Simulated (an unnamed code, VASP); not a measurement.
# Al31Ga5N36 (Al0.87Ga0.13N, wurtzite): VASP beside the unnamed code, part 2 of 3

Aim: how closely do two programs agree when they are given the same cell, functional and k mesh? The cell is invented: As first built, before any earlier steps moved the atoms or strained the cell (in the runner's words): 3x3x2 conventional cells of the AlN type (72 atoms: 36 N, 31 Al, 5 Ga); Al/Ga share their sites, the best of 600 random draws by like-pair counts in two shells; start lattice by linear mixing of the end members' cells; atoms moved at random by 0.02 A. It may not be a known or stable phase. The structure shown is the end of the unnamed-code relaxation below.

VASP 6.6.1 and the unnamed code.

So far: The starting structure; the unnamed code: relaxation, PBE.

## 3. VASP: single point, PBE

Level of this step: PBE; plane waves and PAW (N, Al, Ga_d); invented cell (VASP).

The same cell, functional and mesh now go to VASP, with its own data sets.

Lines of VASP's logs that name or quote its potential files are left out.

The input, INCAR:

```
SYSTEM = Al31Ga5N36
PREC = Accurate
ENCUT = 600
EDIFF = 1E-06
NELM = 120
ISMEAR = 0
SIGMA = 0.01
LREAL = Auto
ALGO = Normal
GGA = PE
NBANDS = 224
LORBIT = 11
LWAVE = .FALSE.
LCHARG = .FALSE.
ISIF = 2
LASPH = .TRUE.
GGA_COMPAT = .FALSE.
EFERMI = MIDGAP
KPAR = 8
```

The input, POSCAR:

```
Al31Ga5N36
1.0
    9.4243300000      0.0000400000      0.0003400000
   -4.7121300000      8.1614100000      0.0000400000
    0.0003600000      0.0002500000     10.1075100000
N Al Ga
36 31 5
Direct
    0.1114000000      0.2218200000      0.1911800000
    0.2252200000      0.1075500000      0.4367100000
    0.1138300000      0.2193000000      0.6917400000
    0.2221400000      0.1106600000      0.9401500000
    0.1108200000      0.5560900000      0.1895600000
    0.2249200000      0.4502400000      0.4370900000
    0.1083900000      0.5584700000      0.6872800000
    0.2221600000      0.4445200000      0.9462500000
    0.1109800000      0.8881900000      0.1884500000
    0.2226100000      0.7781600000      0.4388000000
    0.1112400000      0.8888100000      0.6891500000
    0.2223600000      0.7776000000      0.9390100000
    0.4419500000      0.2161200000      0.1877700000
    0.5553400000      0.1105100000      0.4387100000
    0.4413400000      0.2159200000      0.6884800000
    0.5559500000      0.1108000000      0.9388800000
    0.4424500000      0.5589200000      0.1888900000
    0.5557900000      0.4440300000      0.4453700000
    0.4470100000      0.5611200000      0.6865500000
    0.5557500000      0.4444000000      0.9454300000
    0.4444000000      0.8887300000      0.1888000000
    0.5555400000      0.7782400000      0.4383800000
    0.4444600000      0.8886700000      0.6891300000
    0.5558900000      0.7780000000      0.9390800000
    0.7773500000      0.2225500000      0.1897700000
    0.8827500000      0.1079200000      0.4372700000
    0.7750300000      0.2250100000      0.6875200000
    0.8885900000      0.1107700000      0.9465100000
    0.7840500000      0.5585800000      0.1880700000
    0.8889200000      0.4443200000      0.4384800000
    0.7840600000      0.5586300000      0.6881000000
    0.8891800000      0.4441200000      0.9390700000
    0.7774800000      0.8878100000      0.1897500000
    0.8894100000      0.7778600000      0.4388100000
    0.7750600000      0.8830500000      0.6873600000
    0.8890800000      0.7780100000      0.9388900000
    0.1116900000      0.2216100000      0.0016400000
    0.2217800000      0.1093400000      0.2481600000
    0.2224700000      0.1086400000      0.7506500000
    0.1105900000      0.5561200000      0.0002900000
    0.2216400000      0.4450600000      0.2480800000
    0.1108500000      0.5565400000      0.4977700000
    0.1109900000      0.8883400000      0.9989000000
    0.2224000000      0.7780200000      0.2487800000
    0.1112400000      0.8880100000      0.4988800000
    0.2224000000      0.7784900000      0.7487200000
    0.4442300000      0.2207900000      0.9992000000
    0.5554600000      0.1098900000      0.2491300000
    0.4445100000      0.2204800000      0.4992500000
    0.5550300000      0.1099200000      0.7490600000
    0.4451500000      0.5568500000      0.0006000000
    0.4450500000      0.5571800000      0.4980900000
    0.4445600000      0.8887600000      0.9988200000
    0.5557200000      0.7789400000      0.2491900000
    0.4445100000      0.8887500000      0.4986400000
    0.5558100000      0.7789000000      0.7492500000
    0.7772000000      0.2227300000      0.0003200000
    0.8880400000      0.1104800000      0.2479000000
    0.7767500000      0.2224200000      0.4978100000
    0.7793800000      0.5562300000      0.9991100000
    0.8897200000      0.4444100000      0.2491500000
    0.7794300000      0.5561800000      0.4990900000
    0.8892200000      0.4449600000      0.7491900000
    0.7772200000      0.8874100000      0.0003100000
    0.8901200000      0.7785700000      0.2490800000
    0.7767600000      0.8874100000      0.4978300000
    0.8900100000      0.7781000000      0.7489700000
    0.1113400000      0.2218300000      0.4975500000
    0.2223000000      0.4460500000      0.7512100000
    0.5559100000      0.4441000000      0.2497900000
    0.5564400000      0.4443100000      0.7496300000
    0.8869500000      0.1096800000      0.7510800000
```

The input, KPOINTS:

```
Automatic mesh
0
Gamma
2 2 2
0 0 0
```

Potentials, in the order of the species: N, Al and Ga_d (PBE family, release 64).

Run with:

```sh
mpirun -np 8 vasp_std
```

Numbers of over 12 decimals in the logs are rounded to 6 here.

Output:

```text
[banner, memory and clock lines left out]
running    8 mpi-ranks, on    1 nodes
[...]
|                                                                             |
|           W    W    AA    RRRRR   N    N  II  N    N   GGGG   !!!           |
|           W    W   A  A   R    R  NN   N  II  NN   N  G    G  !!!           |
|           W    W  A    A  R    R  N N  N  II  N N  N  G       !!!           |
|           W WW W  AAAAAA  RRRRR   N  N N  II  N  N N  G  GGG   !            |
|           WW  WW  A    A  R   R   N   NN  II  N   NN  G    G                |
|           W    W  A    A  R    R  N    N  II  N    N   GGGG   !!!           |
|                                                                             |
|     For optimal performance we recommend to set                             |
|       NCORE = 2 up to number-of-cores-per-socket                            |
|     NCORE specifies how many cores store one orbital (NPAR=cpu/NCORE).      |
|     This setting can greatly improve the performance of VASP for DFT.       |
|     The default, NCORE=1 might be grossly inefficient on modern             |
|     multi-core architectures or massively parallel machines. Do your        |
|     Unfortunately you need to use the default for GW and RPA                |
|     calculations (for HF NCORE is supported but not extensively tested      |
|     yet).                                                                   |
|                                                                             |

 LDA part: xc-table for (Slater+PW92), standard interpolation
 POSCAR, INCAR and KPOINTS ok, starting setup
[...]
entering main loop
       N       E                     dE             d eps       ncg     rms          rms(c)
DAV:   1     0.410241703205E+04    0.41024E+04   -0.14129E+05  3584   0.186E+03
DAV:   2     0.415580087587E+03   -0.36868E+04   -0.34162E+04  3872   0.505E+02
DAV:   3    -0.513673256817E+03   -0.92925E+03   -0.87311E+03  4712   0.216E+02
DAV:   4    -0.600470496700E+03   -0.86797E+02   -0.85599E+02  4864   0.693E+01
[...]
DAV:  15    -0.522244082065E+03   -0.94013E-05   -0.96649E-05  4416   0.311E-02    0.119E-02
DAV:  16    -0.522244080756E+03    0.13091E-05   -0.20316E-05  5264   0.207E-02    0.609E-03
DAV:  17    -0.522244081167E+03   -0.41116E-06   -0.77858E-06  3944   0.109E-02
   1 F= -.52224408E+03 E0= -.52224408E+03  d E =0.000000E+00
```

Parts of OUTCAR (step 3):

```text
 POSITION                                       TOTAL-FORCE (eV/Angst)
 -----------------------------------------------------------------------------------
      0.00469      1.81042      1.93240         0.000329     -0.000624     -0.002078
      1.61592      0.87788      4.41413         0.016760     -0.009652     -0.008022
      0.03965      1.78997      6.99182         0.014319     -0.008208      0.007826
      1.57241      0.90339      9.50266        -0.000562     -0.000382     -0.002358
     -1.57590      4.53853      1.91604        -0.001103     -0.000276     -0.000305
     -0.00171      3.67471      4.41799         0.001242      0.018910     -0.007025
     -1.60983      4.55808      6.94675        -0.014842      0.008665     -0.007107
     -0.00059      3.62816      9.56432         0.001145     -0.000206      0.017033
     -3.13929      7.24893      1.90483         0.000045      0.001138     -0.000821
     -1.56868      6.35100      4.43528        -0.000310     -0.001115     -0.000574
     -3.13958      7.25412      6.96566         0.000901     -0.000261     -0.000553
     -1.56822      6.34656      9.49116         0.000255     -0.000007     -0.003068
      3.14676      1.76391      1.89805        -0.000815     -0.019293     -0.007744
      4.71313      0.90205      4.43446        -0.000014     -0.000398     -0.001332
[...]
-----------------------------------------------------------------------------------
    total drift:                                0.000730      0.002507      0.035479

  FREE ENERGIE OF THE ION-ELECTRON SYSTEM (eV)
  ---------------------------------------------------
  free  energy   TOTEN  =      -522.2440811672 eV

  energy  without entropy=     -522.2440811672  energy(sigma->0) =     -522.24408117
```

The run ends at a pressure of -0.35 GPa, with forces up to 0.022 eV/Å.

## 4. Comparison

Known differences besides the potentials themselves: fixed occupations in the unnamed code, narrow Gaussian smearing in VASP; the cutoff is 520 eV in the unnamed code and 600 eV in VASP (PREC = Accurate, projectors in real space). Total energies have different zeros and are not compared.

The two programs side by side:

```tsv
quantity	unnamed code	VASP	difference
pressure (GPa)	0.00	-0.35	+0.35
gap on the k mesh (eV)	3.645	3.651	-0.007
```

The largest component of a force difference here is 20 meV/Å. A gap on the mesh is an upper bound, since the band edges may lie between its points.

## 5. The unnamed code: relaxation, PBE with D3(BJ)

This run makes the geometry at which the two programs are then compared. The cell compared in this pair holds 761.45 Å³, against 777.43 Å³ for the pair before.

The structure compared here is the end of the unnamed-code relaxation.

The input, input.yaml:

```yaml
crystal:
  lattice:
    - [9.42433, 4.0e-05, 0.00034]
    - [-4.71213, 8.16141, 4.0e-05]
    - [0.00036, 0.00025, 10.10751]
  atoms:
    - { symbol: "N", position: [0.1114, 0.22182, 0.19118] }
    - { symbol: "N", position: [0.22522, 0.10755, 0.43671] }
    - { symbol: "N", position: [0.11383, 0.2193, 0.69174] }
    - { symbol: "N", position: [0.22214, 0.11066, 0.94015] }
    - { symbol: "N", position: [0.11082, 0.55609, 0.18956] }
    - { symbol: "N", position: [0.22492, 0.45024, 0.43709] }
    - { symbol: "N", position: [0.10839, 0.55847, 0.68728] }
    - { symbol: "N", position: [0.22216, 0.44452, 0.94625] }
    - { symbol: "N", position: [0.11098, 0.88819, 0.18845] }
    - { symbol: "N", position: [0.22261, 0.77816, 0.4388] }
    - { symbol: "N", position: [0.11124, 0.88881, 0.68915] }
    - { symbol: "N", position: [0.22236, 0.7776, 0.93901] }
    - { symbol: "N", position: [0.44195, 0.21612, 0.18777] }
    - { symbol: "N", position: [0.55534, 0.11051, 0.43871] }
    - { symbol: "N", position: [0.44134, 0.21592, 0.68848] }
    - { symbol: "N", position: [0.55595, 0.1108, 0.93888] }
    - { symbol: "N", position: [0.44245, 0.55892, 0.18889] }
    - { symbol: "N", position: [0.55579, 0.44403, 0.44537] }
    - { symbol: "N", position: [0.44701, 0.56112, 0.68655] }
    - { symbol: "N", position: [0.55575, 0.4444, 0.94543] }
    - { symbol: "N", position: [0.4444, 0.88873, 0.1888] }
    - { symbol: "N", position: [0.55554, 0.77824, 0.43838] }
    - { symbol: "N", position: [0.44446, 0.88867, 0.68913] }
    - { symbol: "N", position: [0.55589, 0.778, 0.93908] }
    - { symbol: "N", position: [0.77735, 0.22255, 0.18977] }
    - { symbol: "N", position: [0.88275, 0.10792, 0.43727] }
    - { symbol: "N", position: [0.77503, 0.22501, 0.68752] }
    - { symbol: "N", position: [0.88859, 0.11077, 0.94651] }
    - { symbol: "N", position: [0.78405, 0.55858, 0.18807] }
    - { symbol: "N", position: [0.88892, 0.44432, 0.43848] }
    - { symbol: "N", position: [0.78406, 0.55863, 0.6881] }
    - { symbol: "N", position: [0.88918, 0.44412, 0.93907] }
    - { symbol: "N", position: [0.77748, 0.88781, 0.18975] }
    - { symbol: "N", position: [0.88941, 0.77786, 0.43881] }
    - { symbol: "N", position: [0.77506, 0.88305, 0.68736] }
    - { symbol: "N", position: [0.88908, 0.77801, 0.93889] }
    - { symbol: Al, position: [0.11169, 0.22161, 0.00164] }
    - { symbol: Al, position: [0.22178, 0.10934, 0.24816] }
    - { symbol: Al, position: [0.22247, 0.10864, 0.75065] }
    - { symbol: Al, position: [0.11059, 0.55612, 0.00029] }
    - { symbol: Al, position: [0.22164, 0.44506, 0.24808] }
    - { symbol: Al, position: [0.11085, 0.55654, 0.49777] }
    - { symbol: Al, position: [0.11099, 0.88834, 0.9989] }
    - { symbol: Al, position: [0.2224, 0.77802, 0.24878] }
    - { symbol: Al, position: [0.11124, 0.88801, 0.49888] }
    - { symbol: Al, position: [0.2224, 0.77849, 0.74872] }
    - { symbol: Al, position: [0.44423, 0.22079, 0.9992] }
    - { symbol: Al, position: [0.55546, 0.10989, 0.24913] }
    - { symbol: Al, position: [0.44451, 0.22048, 0.49925] }
    - { symbol: Al, position: [0.55503, 0.10992, 0.74906] }
    - { symbol: Al, position: [0.44515, 0.55685, 0.0006] }
    - { symbol: Al, position: [0.44505, 0.55718, 0.49809] }
    - { symbol: Al, position: [0.44456, 0.88876, 0.99882] }
    - { symbol: Al, position: [0.55572, 0.77894, 0.24919] }
    - { symbol: Al, position: [0.44451, 0.88875, 0.49864] }
    - { symbol: Al, position: [0.55581, 0.7789, 0.74925] }
    - { symbol: Al, position: [0.7772, 0.22273, 0.00032] }
    - { symbol: Al, position: [0.88804, 0.11048, 0.2479] }
    - { symbol: Al, position: [0.77675, 0.22242, 0.49781] }
    - { symbol: Al, position: [0.77938, 0.55623, 0.99911] }
    - { symbol: Al, position: [0.88972, 0.44441, 0.24915] }
    - { symbol: Al, position: [0.77943, 0.55618, 0.49909] }
    - { symbol: Al, position: [0.88922, 0.44496, 0.74919] }
    - { symbol: Al, position: [0.77722, 0.88741, 0.00031] }
    - { symbol: Al, position: [0.89012, 0.77857, 0.24908] }
    - { symbol: Al, position: [0.77676, 0.88741, 0.49783] }
    - { symbol: Al, position: [0.89001, 0.7781, 0.74897] }
    - { symbol: Ga, position: [0.11134, 0.22183, 0.49755] }
    - { symbol: Ga, position: [0.2223, 0.44605, 0.75121] }
    - { symbol: Ga, position: [0.55591, 0.4441, 0.24979] }
    - { symbol: Ga, position: [0.55644, 0.44431, 0.74963] }
    - { symbol: Ga, position: [0.88695, 0.10968, 0.75108] }
kpoints:
  mp_grid: { grid: [2, 2, 2] }
hamiltonian:
  xc: pbe
  dispersion: d3bj
scf:
  occupations: { method: fixed }
output:
  forces: true
  stress: true
relax:
  f_tol: 0.02
  max_steps: 25
  cell: { stress_tol: 0.1 }
```

Run with:

```sh
dft run input.yaml --threads 8 --pin off --max-ram 15360MiB --backend cpu --events-out ev --progress --plain --runs-dir out
```

Output:

```text
[...]
Crystal: 72 atoms, lattice volume = 777.429 Å³
Basis set: ecut = 420 eV, 15213 PW (Γ), exchange–correlation on 128×128×144 points (8 copies of the dense FFT grid, shifted against one another)
Bands: 241, of which v1, the nominal top of the filled ones, is band 169 counted from 1 (168 counted from 0)
Symmetry: 1 space group operations
[...]
k-points: 8
[...]
- { symbol: Al, position: [0.222422, 0.778043, 0.248732] }
[...]
- { symbol: Al, position: [0.777196, 0.887360, 0.00027933] }
    - { symbol: Al, position: [0.890132, 0.778589, 0.249028] }
    - { symbol: Al, position: [0.776769, 0.887406, 0.497755] }
    - { symbol: Al, position: [0.890035, 0.778127, 0.748924] }
    - { symbol: Ga, position: [0.111315, 0.221824, 0.497507] }
    - { symbol: Ga, position: [0.222287, 0.446103, 0.751276] }
    - { symbol: Ga, position: [0.555925, 0.444084, 0.249796] }
    - { symbol: Ga, position: [0.556457, 0.444292, 0.749648] }
    - { symbol: Ga, position: [0.886864, 0.109642, 0.751157] }
[key lines of the parts left out:]
P = ⅓ Tr σ = -0.0546 GPa (-0.546 kbar)
```

The job ended after 41 s (8 threads of Arm Neoverse V2, shared host; peak memory 6.4 GiB).

(Part 2 of 3 ends here.)

[Lines on the potential files, build, host, timing and source positions are cut from VASP's logs without a mark.]

[Logs are printed without paths, hosts, clocks, repeated set-up lines and the standing remarks that a program may print on its own settings, such as how far it seeks lower states.]

[Hosts, paths, dates, database ids (printed as entryN), source tags and the programs' standing remarks are cut or masked in the printed files.]

[VASP runs that did not converge can be left out without a line of their own.]
